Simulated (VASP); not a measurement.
# TiRh (P4/mmm) in VASP: further runs

Runs on TiRh. Level: r2SCAN. Tasks: single point.

Everything below comes from runs of VASP 6.6.1. Logs are shortened: lines on timing, memory, paths and dates and some standing lists are left out, and cuts for length are marked.

### Step 1. The cell of the first run

It takes space group P4/mmm (No. 123, tetragonal). The conventional cell has a = 2.988 Å, b = 2.988 Å, c = 3.350 Å, α = 90.00°, β = 90.00°, γ = 90.00°. Ti (site symmetry 4/mmm) has 8 Rh at 2.70 Å and 6 Ti at 2.99 to 3.35 Å within 3.6 Å. Within 3.6 Å of Rh (site symmetry 4/mmm) lie 8 Ti at 2.70 Å and 6 Rh at 2.99 to 3.35 Å.

### Step 2. Single point, r2SCAN

POSCAR

```
TiRh
1.0
    2.9880000000      0.0000000000      0.0000000000
    0.0000000000      2.9880000000      0.0000000000
    0.0000000000      0.0000000000      3.3500000000
Ti Rh
1 1
Direct
    0.5000000000      0.5000000000      0.5000000000
    0.0000000000      0.0000000000      0.0000000000
```

INCAR.step1

```
PREC     = Accurate       # precision mode
ENCUT    = 520            # plane-wave cutoff, eV
ISMEAR   = 0              # smearing method
SIGMA    = 0.1            # smearing width, eV
LREAL    = F              # projectors in reciprocal space
LASPH    = T              # aspherical terms in the spheres
NELM     = 100            # most SCF steps
NBANDS   = 20             # bands
GGA      = PE             # functional
ALGO     = Normal         # electronic algorithm
EDIFF    = 1E-4           # SCF threshold, eV
LWAVE    = T              # write WAVECAR
LCHARG   = F              # write CHGCAR
```

INCAR.step2

```
PREC     = Accurate       # precision mode
ENCUT    = 520            # plane-wave cutoff, eV
EDIFF    = 1E-6           # SCF threshold, eV
ISMEAR   = 0              # smearing method
SIGMA    = 0.1            # smearing width, eV
LREAL    = F              # projectors in reciprocal space
LASPH    = T              # aspherical terms in the spheres
NELM     = 100            # most SCF steps
ALGO     = Normal         # electronic algorithm
ISIF     = 2              # what is computed and relaxed
LWAVE    = F              # write WAVECAR
LCHARG   = F              # write CHGCAR
METAGGA  = R2SCAN         # meta-GGA
LMIXTAU  = T            
NBANDS   = 20             # bands
ISTART   = 1
```

KPOINTS

```
Automatic mesh
0
Gamma
  6 6 6
```

Potentials or basis: VASP PAW PBE potentials, release 64 (Ti_sv, Rh_pv).

On the command line:

```bash
> cat potpaw_PBE.64/Ti_sv/POTCAR potpaw_PBE.64/Rh_pv/POTCAR > POTCAR
> cp INCAR.step1 INCAR
> mpirun -np 1 vasp_std > vasp.out
> cp INCAR.step2 INCAR
> mpirun -np 1 vasp_std > vasp.out
```

OUTCAR:

```text
PREC = Accurate
   ENCUT = 520
   EDIFF = 1E-6
   ISMEAR = 0
   LREAL = F
   LASPH = T
   NELM = 100
   ISIF = 2
   METAGGA = R2SCAN
   ISTART = 1

 ion  position               nearest neighbor table
   1  0.500  0.500  0.500-   2 2.70   2 2.70   2 2.70   2 2.70   2 2.70   2 2.70   2 2.70   2 2.70

   2  0.000  0.000  0.000-   1 2.70   1 2.70   1 2.70   1 2.70   1 2.70   1 2.70   1 2.70   1 2.70

  LATTYP: Found a simple tetragonal cell.
 ALAT       =     2.9880000000
 C/A-ratio  =     1.1211512718

  Lattice vectors:

 A1 = (   2.9880000000,   0.0000000000,   0.0000000000)
 A2 = (   0.0000000000,   2.9880000000,   0.0000000000)
 A3 = (   0.0000000000,   0.0000000000,   3.3500000000)

Analysis of symmetry for initial positions (statically):
=====================================================================
 Subroutine PRICEL returns:
 Original cell was already a primitive cell.

 Routine SETGRP: Setting up the symmetry group for a
 simple tetragonal supercell.

 Subroutine GETGRP returns: Found 16 space group operations
 (whereof 16 operations were pure point group operations)
 out of a pool of 16 trial point group operations.

The static configuration has the point symmetry D_4h.

Analysis of symmetry for dynamics (positions and initial velocities):
=====================================================================
 Subroutine PRICEL returns:
 Original cell was already a primitive cell.

 Routine SETGRP: Setting up the symmetry group for a
 simple tetragonal supercell.

 Subroutine GETGRP returns: Found 16 space group operations
 (whereof 16 operations were pure point group operations)
 out of a pool of 16 trial point group operations.

The dynamic configuration has the point symmetry D_4h.

 Subroutine INISYM returns: Found 16 space group operations
 (whereof 16 operations are pure point group operations),
 and found     1 'primitive' translations

----------------------------------------------------------------------------------------

                                     Primitive cell

  volume of cell :      29.9093

  direct lattice vectors                    reciprocal lattice vectors
     2.988000000  0.000000000  0.000000000     0.334672021  0.000000000  0.000000000
     0.000000000  2.988000000  0.000000000     0.000000000  0.334672021  0.000000000
     0.000000000  0.000000000  3.350000000     0.000000000  0.000000000  0.298507463

  length of vectors
     2.988000000  2.988000000  3.350000000     0.334672021  0.334672021  0.298507463

  position of ions in fractional coordinates (direct lattice)
[... 8 lines left out ...]
----------------------------------------------------------------------------------------

 KPOINTS: Automatic mesh

Automatic generation of k-mesh.
 Grid dimensions read from file:
 generate k-points for:    6    6    6

 Generating k-lattice:

  Cartesian coordinates                     Fractional coordinates (reciprocal lattice)
     0.055778670  0.000000000  0.000000000     0.166666667  0.000000000  0.000000000
     0.000000000  0.055778670  0.000000000     0.000000000  0.166666667  0.000000000
     0.000000000  0.000000000  0.049751244     0.000000000  0.000000000  0.166666667

  Length of vectors
     0.055778670  0.055778670  0.049751244

  Shift w.r.t. Gamma in fractional coordinates (k-lattice)
     0.000000000  0.000000000  0.000000000

 Subroutine IBZKPT returns following result:
 ===========================================

 Found     40 irreducible k-points:

 Following reciprocal coordinates:
            Coordinates               Weight
  0.000000  0.000000  0.000000      1.000000
  0.166667  0.000000  0.000000      4.000000
  0.333333  0.000000  0.000000      4.000000
  0.500000  0.000000  0.000000      2.000000
  0.166667  0.166667  0.000000      4.000000
  0.333333  0.166667  0.000000      8.000000
[... 16 lines left out ...]
  0.333333  0.000000  0.333333      8.000000
  0.500000  0.000000  0.333333      4.000000
 [... further k-points ...]
   k-points           NKPTS =     40   k-points in BZ     NKDIM =     40   number of bands    NBANDS=     20
   number of dos      NEDOS =    301   number of ions     NIONS =      2
   total plane-waves  NPLWV =  16128
   dimension x,y,z NGX =    24 NGY =   24 NGZ =   28
   dimension x,y,z NGXF=    48 NGYF=   48 NGZF=   56
   ions per type =               1   1
   NGX,Y,Z   is equivalent  to a cutoff of  13.35, 13.35, 13.90 a.u.
   NGXF,Y,Z  is equivalent  to a cutoff of  26.71, 26.71, 27.79 a.u.
 SYSTEM =  unknown system
   PREC   = accura    normal or accurate (medium, high low for compatibility)
   ISTART =      1    job   : 0-new  1-cont  2-samecut
   ICHARG =      0    charge: 1-file 2-atom 10-const
   ISPIN  =      1    spin polarized calculation?
   LNONCOLLINEAR =      F non collinear calculations
   LSORBIT =      F    spin-orbit coupling
   LASPH  =      T    aspherical Exc in radial PAW
   ENCUT  =  520.0 eV  38.22 Ry    6.18 a.u.   5.56  5.56  6.23*2*pi/ulx,y,z
   NELM   =    100;   NELMIN=  2; NELMDL=  0     # of ELM steps
   EDIFF  = 0.1E-05   stopping-criterion for ELM
   LREAL  =      F    real-space projection
   EDIFFG = 0.1E-04   stopping-criterion for IOM
   NSW    =      0    number of steps for IOM
   IBRION =     -1    ionic relax: 0-MD 1-quasi-New 2-CG
   NFREE  =      0    steps in history (QN), initial steepest desc. (CG)
   ISIF   =      2    stress and relaxation
   ISYM   =      2    0-nonsym 1-usesym 2-fastsym
   POTIM  = 0.5000    time-step for ionic-motion
   TEBEG  =    0.0;   TEEND  =   0.0 temperature during run
   PSTRESS=    0.0 pullay stress
   NELECT =      27.0000    total number of electrons
   NUPDOWN=      -1.0000    fix difference up-down
   EMIN   =  10.00;   EMAX   =-10.00  energy-range for DOS
   EFERMI =   0.00;   METHOD = LEGACY
   ISMEAR =     0;   SIGMA  =   0.10  broadening in eV -4-tet -1-fermi 0-gaus
   EFERMI_NEDOS =   21; number of points for ismear=-14 and -15
   IALGO  =     38    algorithm
   IMIX   =      4    mixing-type and parameters
     AMIX     =   0.40;   BMIX     =  1.00
     AMIX_MAG =   1.60;   BMIX_MAG =  1.00
  volume/ion in A,a.u.               =      14.95       100.92
  Fermi-wavevector in a.u.,A,eV,Ry     =   1.582198  2.989920 34.060139  2.503350
  Thomas-Fermi vector in A             =   2.682157
   LORBIT       =      0    0 simple, 1 ext, 2 COOP (PROOUT), +10 PAW based schemes
   METAGGA = R2SCAN    functional components
   LHFCALC =     F    Hartree Fock is set to
   AEXX    =    0.0000 exact exchange contribution
   IVDW    =     0    specifies the selected vdW correction
   LEPSILON=     F    determine dielectric tensor
   LRPA    =     F    only Hartree local field effects (RPA)
 non-spin polarized calculation
 Gauss-broadening in eV      SIGMA  =   0.10
  energy-cutoff  :      520.00
  volume of cell :       29.91
 maximum number of plane-waves:       824
 NGX is ok and might be reduce to    24
   NGX = 11   NGY = 11   NGZ = 13

 number of electron      26.9999994 magnetization

 Free energy of the ion-electron system (eV)
  ---------------------------------------------------
  ext. energy  EPLUGINS =         0.00000000
  ---------------------------------------------------
  free energy    TOTEN  =       -38.65308494 eV

  energy without entropy =      -38.63569656  energy(sigma->0) =      -38.64439075

 E-fermi :  10.7855     XC(G=0): -13.9522

 val. band max:       10.7674488441   @ k =   0.0000   0.0000   0.1667
 cond. band min:      10.7942413913   @ k =   0.5000   0.1667   0.3333
 fundamental gap:      0.0267925472
 Fermi energy:        10.7855362108

 k-point     1 :       0.0000    0.0000    0.0000
  band No.  band energies     occupation
      1     -49.1784      2.00000
      2     -37.5397      2.00000
      3     -37.5006      2.00000
      4     -37.5006      2.00000
      5     -24.3162      2.00000
      6     -24.2171      2.00000
[... 12 lines left out ...]
     19      17.4673      0.00000
     20      21.0563      0.00000

 k-point     2 :       0.1667    0.0000    0.0000
  band No.  band energies     occupation
      1     -49.1714      2.00000
      2     -37.5358      2.00000
      3     -37.5352      2.00000
      4     -37.4969      2.00000
      5     -24.3134      2.00000
      6     -24.2941      2.00000
[... 12 lines left out ...]
     19      18.9114      0.00000
     20      19.2616      0.00000

 k-point     3 :       0.3333    0.0000    0.0000
  band No.  band energies     occupation
      1     -49.1573      2.00000
      2     -37.6057      2.00000
      3     -37.5262      2.00000
      4     -37.4896      2.00000
      5     -24.4458      2.00000
      6     -24.3078      2.00000
[... 12 lines left out ...]
     19      15.7811      0.00000
     20      22.5964      0.00000

 k-point     4 :       0.5000    0.0000    0.0000
  band No.  band energies     occupation
      1     -49.1502      2.00000
      2     -37.6404      2.00000
      3     -37.5217      2.00000
      4     -37.4859      2.00000
      5     -24.5205      2.00000
      6     -24.3050      2.00000
[... 12 lines left out ...]
     19      14.5972      0.00000
     20      25.6152      0.00000

 k-point     5 :       0.1667    0.1667    0.0000
  band No.  band energies     occupation
      1     -49.1641      2.00000
      2     -37.5345      2.00000
      3     -37.5310      2.00000
      4     -37.5309      2.00000
      5     -24.3092      2.00000
      6     -24.2950      2.00000
[... 12 lines left out ...]
     19      19.4757      0.00000
     20      20.3414      0.00000
[... 353 lines left out ...]
      6     -24.2195      2.00000
[... 12 lines left out ...]
     19      13.7836      0.00000
     20      24.8058      0.00000

 k-point    22 :       0.1667    0.0000    0.3333
  band No.  band energies     occupation
      1     -49.1673      2.00000
      2     -37.5615      2.00000
      3     -37.5343      2.00000
      4     -37.4934      2.00000
      5     -24.3936      2.00000
      6     -24.2883      2.00000
[... 12 lines left out ...]
     19      14.5946      0.00000
     20      22.0161      0.00000

 k-point    23 :       0.3333    0.0000    0.3333
  band No.  band energies     occupation
      1     -49.1511      2.00000
      2     -37.6097      2.00000
      3     -37.5586      2.00000
      4     -37.4867      2.00000
      5     -24.4267      2.00000
      6     -24.3680      2.00000
[... 12 lines left out ...]
     19      15.0410      0.00000
     20      19.5376      0.00000

 k-point    24 :       0.5000    0.0000    0.3333
  band No.  band energies     occupation
      1     -49.1430      2.00000
      2     -37.6468      2.00000
      3     -37.5576      2.00000
      4     -37.4834      2.00000
      5     -24.4931      2.00000
      6     -24.3572      2.00000
[... 12 lines left out ...]
     19      14.0356      0.00000
     20      19.9421      0.00000

 [... further k-points ...]

------------------------ aborting loop because EDIFF is reached ----------------------------------------

  FORCE on cell =-STRESS in cart. coord.  units (eV):
  Direction    XX          YY          ZZ          XY          YZ          ZX
  --------------------------------------------------------------------------------------
  -------------------------------------------------------------------------------------
  Total       -0.4164004     -0.4164004     -0.3583427      0.0000000      0.0000000      0.0000000
  in kB      -22.3056952    -22.3056952    -19.1956659      0.0000000      0.0000000      0.0000000
  external PRESSURE =     -21.2690187 kB  Pullay stress =       0.0000000 kB

 VOLUME and BASIS-vectors are now :
 -----------------------------------------------------------------------------
  energy-cutoff  :      520.00
  volume of cell :       29.91
      direct lattice vectors                 reciprocal lattice vectors
     2.988000000  0.000000000  0.000000000     0.334672021  0.000000000  0.000000000
     0.000000000  2.988000000  0.000000000     0.000000000  0.334672021  0.000000000
     0.000000000  0.000000000  3.350000000     0.000000000  0.000000000  0.298507463

 POSITION                                       TOTAL-FORCE (eV/Angst)
 -----------------------------------------------------------------------------------
      1.49400      1.49400      1.67500         0.000000      0.000000      0.000000
      0.00000      0.00000      0.00000         0.000000      0.000000      0.000000
 -----------------------------------------------------------------------------------
    total drift:                                0.000000      0.000000     -0.000000

  FREE ENERGIE OF THE ION-ELECTRON SYSTEM (eV)
  ---------------------------------------------------
  free  energy   TOTEN  =       -38.6530849394 eV

  energy  without entropy=      -38.6356965557  energy(sigma->0) =      -38.64439075
```

Wall time 84 s (1 thread of AMD EPYC 9R45 (Zen 5), shared host); peak memory 0.13 GiB.

What came out:

* Free energy: -38.6531 eV
* Pressure: -2.1 GPa
* Band gap on the k mesh: zero (an odd number of electrons rules out a gap without spin polarisation)

Caveat: the PAW data sets were made with another functional, which shifts forces and pressure a little.

### Step 3. Single point, r2SCAN (13.83 Å³/atom)

This run uses another cell than the first one, of 13.83 Å³/atom.

POSCAR

```
TiRh
1.0
    2.8887730325      0.0000000000      0.0000000000
    0.0000000000      2.8887730325      0.0000000000
    0.0000000000      0.0000000000      3.3151020010
Ti Rh
1 1
Direct
    0.5000000000      0.5000000000      0.5000000000
    0.0000000000      0.0000000000      0.0000000000
```

INCAR.step1

```
  PREC = Accurate
  ENCUT = 520
  ISMEAR = 0
  SIGMA = 0.1
  LREAL = False
  LASPH = True
  NELM = 100
  NBANDS = 20
  GGA = PE
  ALGO = Normal
  EDIFF = 1E-4
  LWAVE = True
  LCHARG = False
```

INCAR.step2

```
  PREC = Accurate
  ENCUT = 520
  EDIFF = 1E-6
  ISMEAR = 0
  SIGMA = 0.1
  LREAL = False
  LASPH = True
  NELM = 100
  ALGO = Normal
  ISIF = 2
  LWAVE = False
  LCHARG = False
  METAGGA = R2SCAN
  LMIXTAU = True
  NBANDS = 20
  ISTART = 1
```

KPOINTS

```
regular mesh
0
Gamma
  14 14 12
```

Potentials or basis: VASP PAW PBE potentials, release 64 (Ti_sv, Rh_pv).

On the command line:

```bash
> cat potpaw_PBE.64/Ti_sv/POTCAR potpaw_PBE.64/Rh_pv/POTCAR > POTCAR
> cp INCAR.step1 INCAR
> mpirun -np 1 vasp_std > vasp.out
> cp INCAR.step2 INCAR
> mpirun -np 1 vasp_std > vasp.out
```

It took 4.5 min on 1 thread of Intel Xeon Platinum 8375C at 2.90GHz (Ice Lake), shared host; peak memory 0.26 GiB.

It converged, with:

```yaml
Free_energy: -38.6017 eV
Pressure: 15.6 GPa
Band_gap_on_the_k_mesh: zero (an odd number of electrons rules out a gap without spin polarisation)
```

Stress tensor (GPa, compression positive):
```
15.59  0.00  0.00
 0.00 15.59  0.00
 0.00  0.00 15.73
```

Levels at points of the mesh, in eV from the Fermi level:
| k point | band 9 | band 10 | band 11 | band 12 | band 13 | band 14 | band 15 | band 16 | band 17 | band 18 |
| --- | --- | --- | --- | --- | --- | --- | --- | --- | --- | --- |
| (0.00, 0.00, 0.00) | -6.08 | -5.88 | -2.84 | -2.84 | -1.94 | 0.29 | 1.52 | 2.96 | 3.04 | 3.04 |
| (0.50, 0.00, 0.00) | -4.39 | -3.65 | -3.49 | -2.83 | -1.97 | -1.06 | -0.36 | 0.77 | 1.63 | 1.81 |
| (0.50, 0.50, 0.00) | -5.72 | -4.93 | -4.93 | -0.29 | 0.98 | 1.68 | 1.68 | 2.47 | 3.28 | 3.28 |
| (0.00, 0.00, 0.50) | -4.86 | -4.28 | -2.57 | -2.57 | -1.54 | -1.51 | -0.68 | 0.98 | 0.98 | 2.30 |
| (0.50, 0.00, 0.50) | -5.79 | -3.74 | -3.54 | -1.67 | 0.31 | 0.51 | 0.57 | 0.81 | 2.94 | 3.02 |
| (0.50, 0.50, 0.50) | -4.44 | -4.44 | -2.42 | -1.76 | -1.76 | -1.20 | -0.27 | 2.62 | 3.36 | 9.87 |

Caveat: the cell is squeezed below the rest volume of this level; the PAW data sets were made with another functional, which shifts forces and pressure a little.

[end of part 1 of 2]
